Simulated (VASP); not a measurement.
# GdCd2 (P6/mmm) in VASP: further runs

GdCd2 is run at these levels: PBEsol; tasks: single point.

Program: VASP 6.6.1. These are calculated values, not measurements. Logs are shortened: lines on timing, memory, paths and dates and some standing lists are left out, and cuts for length are marked.

**1. The cell of the first run**

The structure is hexagonal, space group P6/mmm (No. 191). Conventional cell: a = 4.703 Å, b = 4.703 Å, c = 3.297 Å, α = 90.00°, β = 90.00°, γ = 120.00°. Gd (site symmetry 6/mmm) has 12 Cd at 3.18 Å and 2 Gd at 3.30 Å within 4.2 Å. Within 3.6 Å of Cd (site symmetry -6m2) lie 5 Cd at 2.72 to 3.30 Å and 6 Gd at 3.18 Å.

**2. Single point, PBEsol, collinear spin, ferromagnetic start (21.05 Å³/atom)**

The input, INCAR:

```
SYSTEM = GdCd2
PREC = Accurate
ENCUT = 520
EDIFF = 1E-7
ISMEAR = -1
SIGMA = 0.03
LREAL = .FALSE.
LASPH = .TRUE.
NELM = 150
ALGO = Normal
ISIF = 2
LWAVE = .FALSE.
LCHARG = .FALSE.
ISPIN = 2
MAGMOM = 7 0 0
LORBIT = 11
LMAXMIX = 6
GGA = PS
NBANDS = 32
```

The input, KPOINTS:

```
Automatic mesh
0
G
  8 8 10
  0 0 0
```

The input, POSCAR:

```
GdCd2
1.0
    4.7028454067      0.0000000000      0.0000000000
   -2.3514227034      4.0727835923      0.0000000000
    0.0000000000      0.0000000000      3.2972535534
Gd Cd
1 2
Direct
    0.0000000000      0.0000000000      0.0000000000
    0.6666666667      0.3333333333      0.5000000000
    0.3333333333      0.6666666667      0.5000000000
```

Potentials or basis: VASP PAW PBE potentials, release 64 (Gd, Cd).

Launch:

```sh
> cat potpaw_PBE.64/Gd/POTCAR potpaw_PBE.64/Cd/POTCAR > POTCAR
> mpirun -np 1 vasp_std > vasp.out
```

OUTCAR:

```text
SYSTEM = GdCd2
   PREC = Accurate
   ENCUT = 520
   EDIFF = 1E-7
   ISMEAR = -1
   LREAL = .FALSE.
   LASPH = .TRUE.
   NELM = 150
   ISIF = 2
   ISPIN = 2
   LORBIT = 11
   GGA = PS

 ion  position               nearest neighbor table
   1  0.000  0.000  0.000-   2 3.18   3 3.18   2 3.18   3 3.18   2 3.18   2 3.18   3 3.18   3 3.18
                             2 3.18   2 3.18   3 3.18   3 3.18
   2  0.667  0.333  0.500-   3 2.72   3 2.72   3 2.72   1 3.18   1 3.18   1 3.18   1 3.18   1 3.18
                             1 3.18
   3  0.333  0.667  0.500-   2 2.72   2 2.72   2 2.72   1 3.18   1 3.18   1 3.18   1 3.18   1 3.18
                             1 3.18

  LATTYP: Found a hexagonal cell.
 ALAT       =     4.7028454067
 C/A-ratio  =     0.7011188479

  Lattice vectors:

 A1 = (   4.7028454067,   0.0000000000,   0.0000000000)
 A2 = (  -2.3514227034,   4.0727835923,   0.0000000000)
 A3 = (   0.0000000000,   0.0000000000,   3.2972535534)

Analysis of symmetry for initial positions (statically):
=====================================================================
 Subroutine PRICEL returns:
 Original cell was already a primitive cell.

 Routine SETGRP: Setting up the symmetry group for a
 hexagonal supercell.

 Subroutine GETGRP returns: Found 24 space group operations
 (whereof 24 operations were pure point group operations)
 out of a pool of 24 trial point group operations.

The static configuration has the point symmetry D_6h.

Analysis of symmetry for dynamics (positions and initial velocities):
=====================================================================
 Subroutine PRICEL returns:
 Original cell was already a primitive cell.

 Routine SETGRP: Setting up the symmetry group for a
 hexagonal supercell.

 Subroutine GETGRP returns: Found 24 space group operations
 (whereof 24 operations were pure point group operations)
 out of a pool of 24 trial point group operations.

The dynamic configuration has the point symmetry D_6h.

Analysis of structural, dynamic, and magnetic symmetry:
=====================================================================
 Subroutine PRICEL returns:
 Original cell was already a primitive cell.

 Routine SETGRP: Setting up the symmetry group for a
 hexagonal supercell.

 Subroutine GETGRP returns: Found 24 space group operations
 (whereof 24 operations were pure point group operations)
 out of a pool of 24 trial point group operations.

The overall configuration has the point symmetry D_6h.

 Subroutine INISYM returns: Found 24 space group operations
[... 120 lines left out ...]
  volume/ion in A,a.u.               =      21.05       142.06
  Fermi-wavevector in a.u.,A,eV,Ry     =   1.428970  2.700362 27.782491  2.041955
  Thomas-Fermi vector in A             =   2.548974
   LORBIT       =     11    0 simple, 1 ext, 2 COOP (PROOUT), +10 PAW based schemes
   GGA     = PS    functional components
   LHFCALC =     F    Hartree Fock is set to
   AEXX    =    0.0000 exact exchange contribution
   IVDW    =     0    specifies the selected vdW correction
   LEPSILON=     F    determine dielectric tensor
   LRPA    =     F    only Hartree local field effects (RPA)
 spin polarized calculation
  energy-cutoff  :      520.00
  volume of cell :       63.15
 maximum number of plane-waves:      1718
 NGX is ok and might be reduce to    36
   NGX = 17   NGY = 17   NGZ = 13

 number of electron      42.0000004 magnetization       7.3970941

 Free energy of the ion-electron system (eV)
  ---------------------------------------------------
  ext. energy  EPLUGINS =         0.00000000
  ---------------------------------------------------
  free energy    TOTEN  =       -15.31341693 eV

  energy without entropy =      -15.30761864  energy(sigma->0) =      -15.31051779

 E-fermi :   3.7513     XC(G=0): -11.6977

 val. band max:        3.7352475754   @ k =   0.2500   0.2500   0.4000
 cond. band min:       3.7513220940   @ k =   0.1250   0.1250   0.3000
 fundamental gap:      0.0160745186
 Fermi energy:         3.7512632006

 spin component 1

 k-point     1 :       0.0000    0.0000    0.0000
  band No.  band energies     occupation
      1     -41.3086      1.00000
      2     -18.7739      1.00000
      3     -18.7739      1.00000
      4     -18.3665      1.00000
      5      -5.8766      1.00000
      6      -5.3483      1.00000
[... 829 lines left out ...]
     31      10.5775      0.00000
     32      11.6383      0.00000

 [... further k-points ...]

 spin component 2

 k-point     1 :       0.0000    0.0000    0.0000
  band No.  band energies     occupation
      1     -38.1476      1.00000
      2     -16.5348      1.00000
      3     -16.5348      1.00000
      4     -15.9726      1.00000
      5      -5.8386      1.00000
      6      -5.3416      1.00000
[... 829 lines left out ...]
     31      11.1765      0.00000
     32      12.1868      0.00000

 [... further k-points ...]
[... 5 lines left out ...]
  --------------------------------------------------------------------------------------
  -------------------------------------------------------------------------------------
  Total        4.8447357      4.8447357      2.5684524     -0.0000000      0.0000000      0.0000000
  in kB      122.9069076    122.9069076     65.1594965     -0.0000000      0.0000000      0.0000000
  external PRESSURE =     103.6577706 kB  Pullay stress =       0.0000000 kB

 VOLUME and BASIS-vectors are now :
 -----------------------------------------------------------------------------
  energy-cutoff  :      520.00
  volume of cell :       63.15
      direct lattice vectors                 reciprocal lattice vectors
     4.702845407  0.000000000  0.000000000     0.212637226  0.122766159  0.000000000
    -2.351422703  4.072783592  0.000000000     0.000000000  0.245532319  0.000000000
     0.000000000  0.000000000  3.297253553     0.000000000  0.000000000  0.303282712

 POSITION                                       TOTAL-FORCE (eV/Angst)
 -----------------------------------------------------------------------------------
      0.00000      0.00000      0.00000         0.000000      0.000000      0.000000
      2.35142      1.35759      1.64863        -0.000000      0.000000      0.000000
     -0.00000      2.71519      1.64863         0.000000     -0.000000     -0.000000
 -----------------------------------------------------------------------------------
    total drift:                                0.000000      0.000000     -0.000000

  FREE ENERGIE OF THE ION-ELECTRON SYSTEM (eV)
  ---------------------------------------------------
  free  energy   TOTEN  =       -15.3134169327 eV

  energy  without entropy=      -15.3076186427  energy(sigma->0) =      -15.31051779

 total charge

# of ion       s       p       d       f       tot
--------------------------------------------------
    1        2.041   5.585   0.609   7.009  15.244
    2        0.598   0.465   9.428   0.000  10.491
    3        0.598   0.465   9.428   0.000  10.491
--------------------------------------------------
tot          3.238   6.514  19.464   7.009  36.226

 magnetization (x)

# of ion       s       p       d       f       tot
--------------------------------------------------
    1        0.005  -0.059   0.175   6.780   6.901
    2       -0.011   0.014   0.008   0.000   0.012
    3       -0.011   0.014   0.008   0.000   0.012
--------------------------------------------------
tot         -0.017  -0.031   0.192   6.780   6.924
```

Run time: 4.1 min. Hardware: 1 thread of Intel Xeon Platinum 8488C (Sapphire Rapids), shared host; peak memory 0.35 GiB.

Results:

| Quantity | Value |
| --- | --- |
| Free energy | -15.3134 eV |
| Pressure | 10.4 GPa |
| Net moment | 7.40 μB per cell |
| Site moments | Gd +6.90; Cd +0.01 μB |
| Valence electrons inside the program's atomic spheres | Gd 15.24; Cd 10.49 |

Levels at points of the mesh, in eV from the Fermi level:
Spin up:
```tsv
k point	band 21	band 22	band 23	band 24	band 25	band 26	band 27	band 28	band 29	band 30
(0.00, 0.00, 0.00)	-4.48	-4.48	-1.38	-1.38	-0.80	1.98	4.04	4.04	4.68	4.68
(0.50, 0.00, 0.00)	-4.50	-4.48	-4.46	-1.08	-0.32	1.53	1.95	2.88	4.09	7.11
(0.00, 0.00, 0.50)	-4.47	-3.93	-3.77	0.30	0.30	2.12	2.12	3.41	3.41	4.09
(0.50, 0.00, 0.50)	-4.47	-4.14	-1.76	-1.62	-1.21	-0.71	3.03	3.13	5.16	5.41
```
Spin down:
```
           k point  band 15  band 16  band 17  band 18  band 19  band 20
(0.00, 0.00, 0.00)    -8.05    -1.00    -1.00     0.30     0.48     0.58
(0.50, 0.00, 0.00)    -5.25    -5.07    -0.33    -0.08     0.58     0.61
(0.00, 0.00, 0.50)    -3.93    -3.49     0.39     0.39     0.54     0.65
(0.50, 0.00, 0.50)    -3.90    -1.59    -1.26    -0.86    -0.63     0.61
```

Caveat: the stress differs along the axes, from 7 to 12 GPa; the PAW data sets were made with another functional, which shifts forces and pressure a little; spin-orbit coupling is left out, which moves the levels of the heavy elements; semilocal functionals describe open f shells poorly, which spoils levels, moments and volumes.

**3. Single point, PBEsol, collinear spin, ferromagnetic start (22.29 Å³/atom)**

This run uses another cell than the first one, of 22.29 Å³/atom.

The input, INCAR:

```
SYSTEM = GdCd2
PREC = Accurate ; ENCUT = 520
EDIFF = 1E-6 ; ISMEAR = -1
SIGMA = 0.03 ; LREAL = .FALSE.
LASPH = .TRUE. ; NELM = 150
ALGO = Normal ; ISIF = 2
LWAVE = .FALSE. ; LCHARG = .FALSE.
ISPIN = 2 ; MAGMOM = 7 0 0
LORBIT = 11 ; LMAXMIX = 6
GGA = PS ; NBANDS = 32
```

The input, KPOINTS:

```
regular mesh
0
G
  8 8 10
  0 0 0
```

The input, POSCAR:

```
GdCd2
1.0
    4.7933068368      0.0000000000      0.0000000000
   -2.3966534184      4.1511254888      0.0000000000
    0.0000000000      0.0000000000      3.3606777671
Gd Cd
1 2
Direct
    0.0000000000      0.0000000000      0.0000000000
    0.6666666667      0.3333333333      0.5000000000
    0.3333333333      0.6666666667      0.5000000000
```

Potentials or basis: VASP PAW PBE potentials, release 64 (Gd, Cd).

Launch:

```sh
> cat potpaw_PBE.64/Gd/POTCAR potpaw_PBE.64/Cd/POTCAR > POTCAR
> mpirun -np 1 vasp_std > vasp.out
```

OUTCAR:

```text
SYSTEM = GdCd2
   PREC = Accurate
   ENCUT = 520
   EDIFF = 1E-6
   ISMEAR = -1
   LREAL = .FALSE.
   LASPH = .TRUE.
   NELM = 150
   ISIF = 2
   ISPIN = 2
   LORBIT = 11
   GGA = PS

 ion  position               nearest neighbor table
   1  0.000  0.000  0.000-   2 3.24   3 3.24   2 3.24   3 3.24   3 3.24   3 3.24   2 3.24   2 3.24
                             2 3.24   2 3.24   3 3.24   3 3.24
   2  0.667  0.333  0.500-   3 2.77   3 2.77   3 2.77   1 3.24   1 3.24   1 3.24   1 3.24   1 3.24
                             1 3.24
   3  0.333  0.667  0.500-   2 2.77   2 2.77   2 2.77   1 3.24   1 3.24   1 3.24   1 3.24   1 3.24
                             1 3.24

  LATTYP: Found a hexagonal cell.
 ALAT       =     4.7933068368
 C/A-ratio  =     0.7011188479

  Lattice vectors:

 A1 = (   4.7933068368,   0.0000000000,   0.0000000000)
 A2 = (  -2.3966534184,   4.1511254888,   0.0000000000)
 A3 = (   0.0000000000,   0.0000000000,   3.3606777671)

Analysis of symmetry for initial positions (statically):
=====================================================================
 Subroutine PRICEL returns:
 Original cell was already a primitive cell.

 Routine SETGRP: Setting up the symmetry group for a
 hexagonal supercell.

 Subroutine GETGRP returns: Found 24 space group operations
 (whereof 24 operations were pure point group operations)
 out of a pool of 24 trial point group operations.

The static configuration has the point symmetry D_6h.

Analysis of symmetry for dynamics (positions and initial velocities):
=====================================================================
 Subroutine PRICEL returns:
 Original cell was already a primitive cell.

 Routine SETGRP: Setting up the symmetry group for a
 hexagonal supercell.

 Subroutine GETGRP returns: Found 24 space group operations
 (whereof 24 operations were pure point group operations)
 out of a pool of 24 trial point group operations.

The dynamic configuration has the point symmetry D_6h.

[... 156 lines left out ...]
  ext. energy  EPLUGINS =         0.00000000
  ---------------------------------------------------
  free energy    TOTEN  =       -15.48735337 eV

  energy without entropy =      -15.48147237  energy(sigma->0) =      -15.48441287

 E-fermi :   3.3709     XC(G=0): -11.3921

 val. band max:        3.3669690046   @ k =   0.3750   0.1250   0.0000
 cond. band min:       3.3718703211   @ k =   0.1250   0.1250   0.5000
 fundamental gap:      0.0049013165
 Fermi energy:         3.3708848813

 spin component 1

 k-point     1 :       0.0000    0.0000    0.0000
  band No.  band energies     occupation
      1     -41.7952      1.00000
      2     -19.2362      1.00000
      3     -19.2362      1.00000
      4     -18.8858      1.00000
      5      -6.0339      1.00000
      6      -5.5621      1.00000
[... 829 lines left out ...]
     31       9.7956      0.00000
     32      10.8791      0.00000

 [... further k-points ...]

 spin component 2

 k-point     1 :       0.0000    0.0000    0.0000
  band No.  band energies     occupation
      1     -38.6289      1.00000
      2     -16.9829      1.00000
      3     -16.9829      1.00000
      4     -16.4912      1.00000
      5      -5.9999      1.00000
      6      -5.5560      1.00000
[... 829 lines left out ...]
     31      10.4018      0.00000
     32      11.4109      0.00000

 [... further k-points ...]
[... 5 lines left out ...]
  --------------------------------------------------------------------------------------
  -------------------------------------------------------------------------------------
  Total        2.4175804      2.4175804      1.1336761      0.0000000     -0.0000000      0.0000000
  in kB       57.9246674     57.9246674     27.1626170      0.0000000     -0.0000000      0.0000000
  external PRESSURE =      47.6706506 kB  Pullay stress =       0.0000000 kB

 VOLUME and BASIS-vectors are now :
 -----------------------------------------------------------------------------
  energy-cutoff  :      520.00
  volume of cell :       66.87
      direct lattice vectors                 reciprocal lattice vectors
     4.793306837  0.000000000  0.000000000     0.208624241  0.120449262  0.000000000
    -2.396653418  4.151125489  0.000000000     0.000000000  0.240898523  0.000000000
     0.000000000  0.000000000  3.360677767     0.000000000  0.000000000  0.297559025

 POSITION                                       TOTAL-FORCE (eV/Angst)
 -----------------------------------------------------------------------------------
      0.00000      0.00000      0.00000         0.000000      0.000000     -0.000000
      2.39665      1.38371      1.68034        -0.000000     -0.000000     -0.000000
     -0.00000      2.76742      1.68034         0.000000      0.000000      0.000000
 -----------------------------------------------------------------------------------
    total drift:                                0.000000      0.000000     -0.000000

  FREE ENERGIE OF THE ION-ELECTRON SYSTEM (eV)
  ---------------------------------------------------
  free  energy   TOTEN  =       -15.4873533749 eV

  energy  without entropy=      -15.4814723664  energy(sigma->0) =      -15.48441287

 total charge

# of ion       s       p       d       f       tot
--------------------------------------------------
    1        2.039   5.582   0.573   7.013  15.207
    2        0.584   0.429   9.430   0.000  10.444
    3        0.584   0.429   9.430   0.000  10.444
--------------------------------------------------
tot          3.208   6.439  19.434   7.013  36.094

 magnetization (x)

# of ion       s       p       d       f       tot
--------------------------------------------------
    1        0.004  -0.060   0.176   6.782   6.903
    2       -0.011   0.015   0.008   0.000   0.011
    3       -0.011   0.015   0.008   0.000   0.011
--------------------------------------------------
tot         -0.017  -0.031   0.192   6.782   6.925
```

OSZICAR:

```text
N       E                     dE             d eps       ncg     rms          rms(c)
DAV:   1     0.295189899240E+03    0.29519E+03   -0.17569E+04 11328   0.656E+03
DAV:   2     0.188397227518E+02   -0.27635E+03   -0.25072E+03 11416   0.620E+02
DAV:   3    -0.111724237418E+02   -0.30012E+02   -0.29383E+02 11464   0.133E+02
[... 15 lines left out ...]
DAV:  19    -0.154874455637E+02    0.44199E-04   -0.20426E-05 10600   0.104E-01    0.173E-01
DAV:  20    -0.154873486894E+02    0.96874E-04   -0.35286E-04  9920   0.434E-01    0.105E-01
DAV:  21    -0.154873519834E+02   -0.32940E-05   -0.39300E-05 12968   0.403E-02    0.640E-02
DAV:  22    -0.154873533869E+02   -0.14036E-05   -0.23653E-06  8064   0.194E-02    0.169E-02
DAV:  23    -0.154873533749E+02    0.11997E-07   -0.31664E-07  5376   0.152E-02
   1 F= -.15487353E+02 E0= -.15484413E+02  d E =-.588101E-02  mag=     7.4241
```

stdout:

```text
POSCAR found type information on POSCAR GdCd
 POSCAR found :  2 types and       3 ions
 scaLAPACK will be used
 -----------------------------------------------------------------------------
|                                                                             |
|                                                                             |
|     You enforced a specific xc type in the INCAR file but a different       |
|     I HOPE YOU KNOW WHAT YOU ARE DOING!                                     |
|                                                                             |
 -----------------------------------------------------------------------------

 LDA part: xc-table for (Slater+PW92), standard interpolation
 POSCAR, INCAR and KPOINTS ok, starting setup
 FFT: planning ... GRIDC
 FFT: planning ... GRID_SOFT
 FFT: planning ... GRID
 WAVECAR not read
 entering main loop
```

Run time: 3.8 min. Hardware: 1 thread of Intel Xeon Platinum 8488C (Sapphire Rapids), shared host; peak memory 0.36 GiB.

What came out:

| Item | Value |
| --- | --- |
| Free energy | -15.4874 eV |
| Pressure | 4.8 GPa |
| Net moment | 7.42 μB per cell |
| Site moments | Gd +6.90; Cd +0.01 μB |
| Valence electrons inside the program's atomic spheres | Gd 15.21; Cd 10.44 |

Levels at points of the mesh, in eV from the Fermi level:
Spin up:
```tsv
k point	band 23	band 24	band 25	band 26	band 27	band 28
(0.00, 0.00, 0.00)	-1.26	-1.26	-0.74	1.75	3.84	3.84
(0.50, 0.00, 0.00)	-4.57	-1.07	-0.34	1.45	1.88	2.77
(0.00, 0.00, 0.50)	-3.58	0.28	0.28	2.02	2.02	3.27
(0.50, 0.00, 0.50)	-1.68	-1.61	-1.12	-0.70	2.89	2.92
```
Spin down:
| k point | band 13 | band 14 | band 15 | band 16 | band 17 | band 18 | band 19 | band 20 | band 21 | band 22 |
| --- | --- | --- | --- | --- | --- | --- | --- | --- | --- | --- |
| (0.00, 0.00, 0.00) | -8.28 | -8.28 | -7.75 | -0.88 | -0.88 | 0.23 | 0.50 | 0.50 | 0.53 | 0.63 |
| (0.50, 0.00, 0.00) | -8.20 | -8.12 | -5.06 | -5.00 | -0.34 | -0.10 | 0.51 | 0.53 | 0.60 | 0.63 |
| (0.00, 0.00, 0.50) | -8.39 | -7.95 | -3.94 | -3.30 | 0.34 | 0.34 | 0.47 | 0.56 | 0.64 | 0.72 |
| (0.50, 0.00, 0.50) | -8.08 | -7.92 | -3.79 | -1.63 | -1.11 | -0.76 | -0.59 | 0.53 | 0.57 | 0.60 |

Caveat: the cell stands under pressure; the PAW data sets were made with another functional, which shifts forces and pressure a little; spin-orbit coupling is left out, which moves the levels of the heavy elements; semilocal functionals describe open f shells poorly, which spoils levels, moments and volumes. The state reached can hang on the start; a lower one may exist.
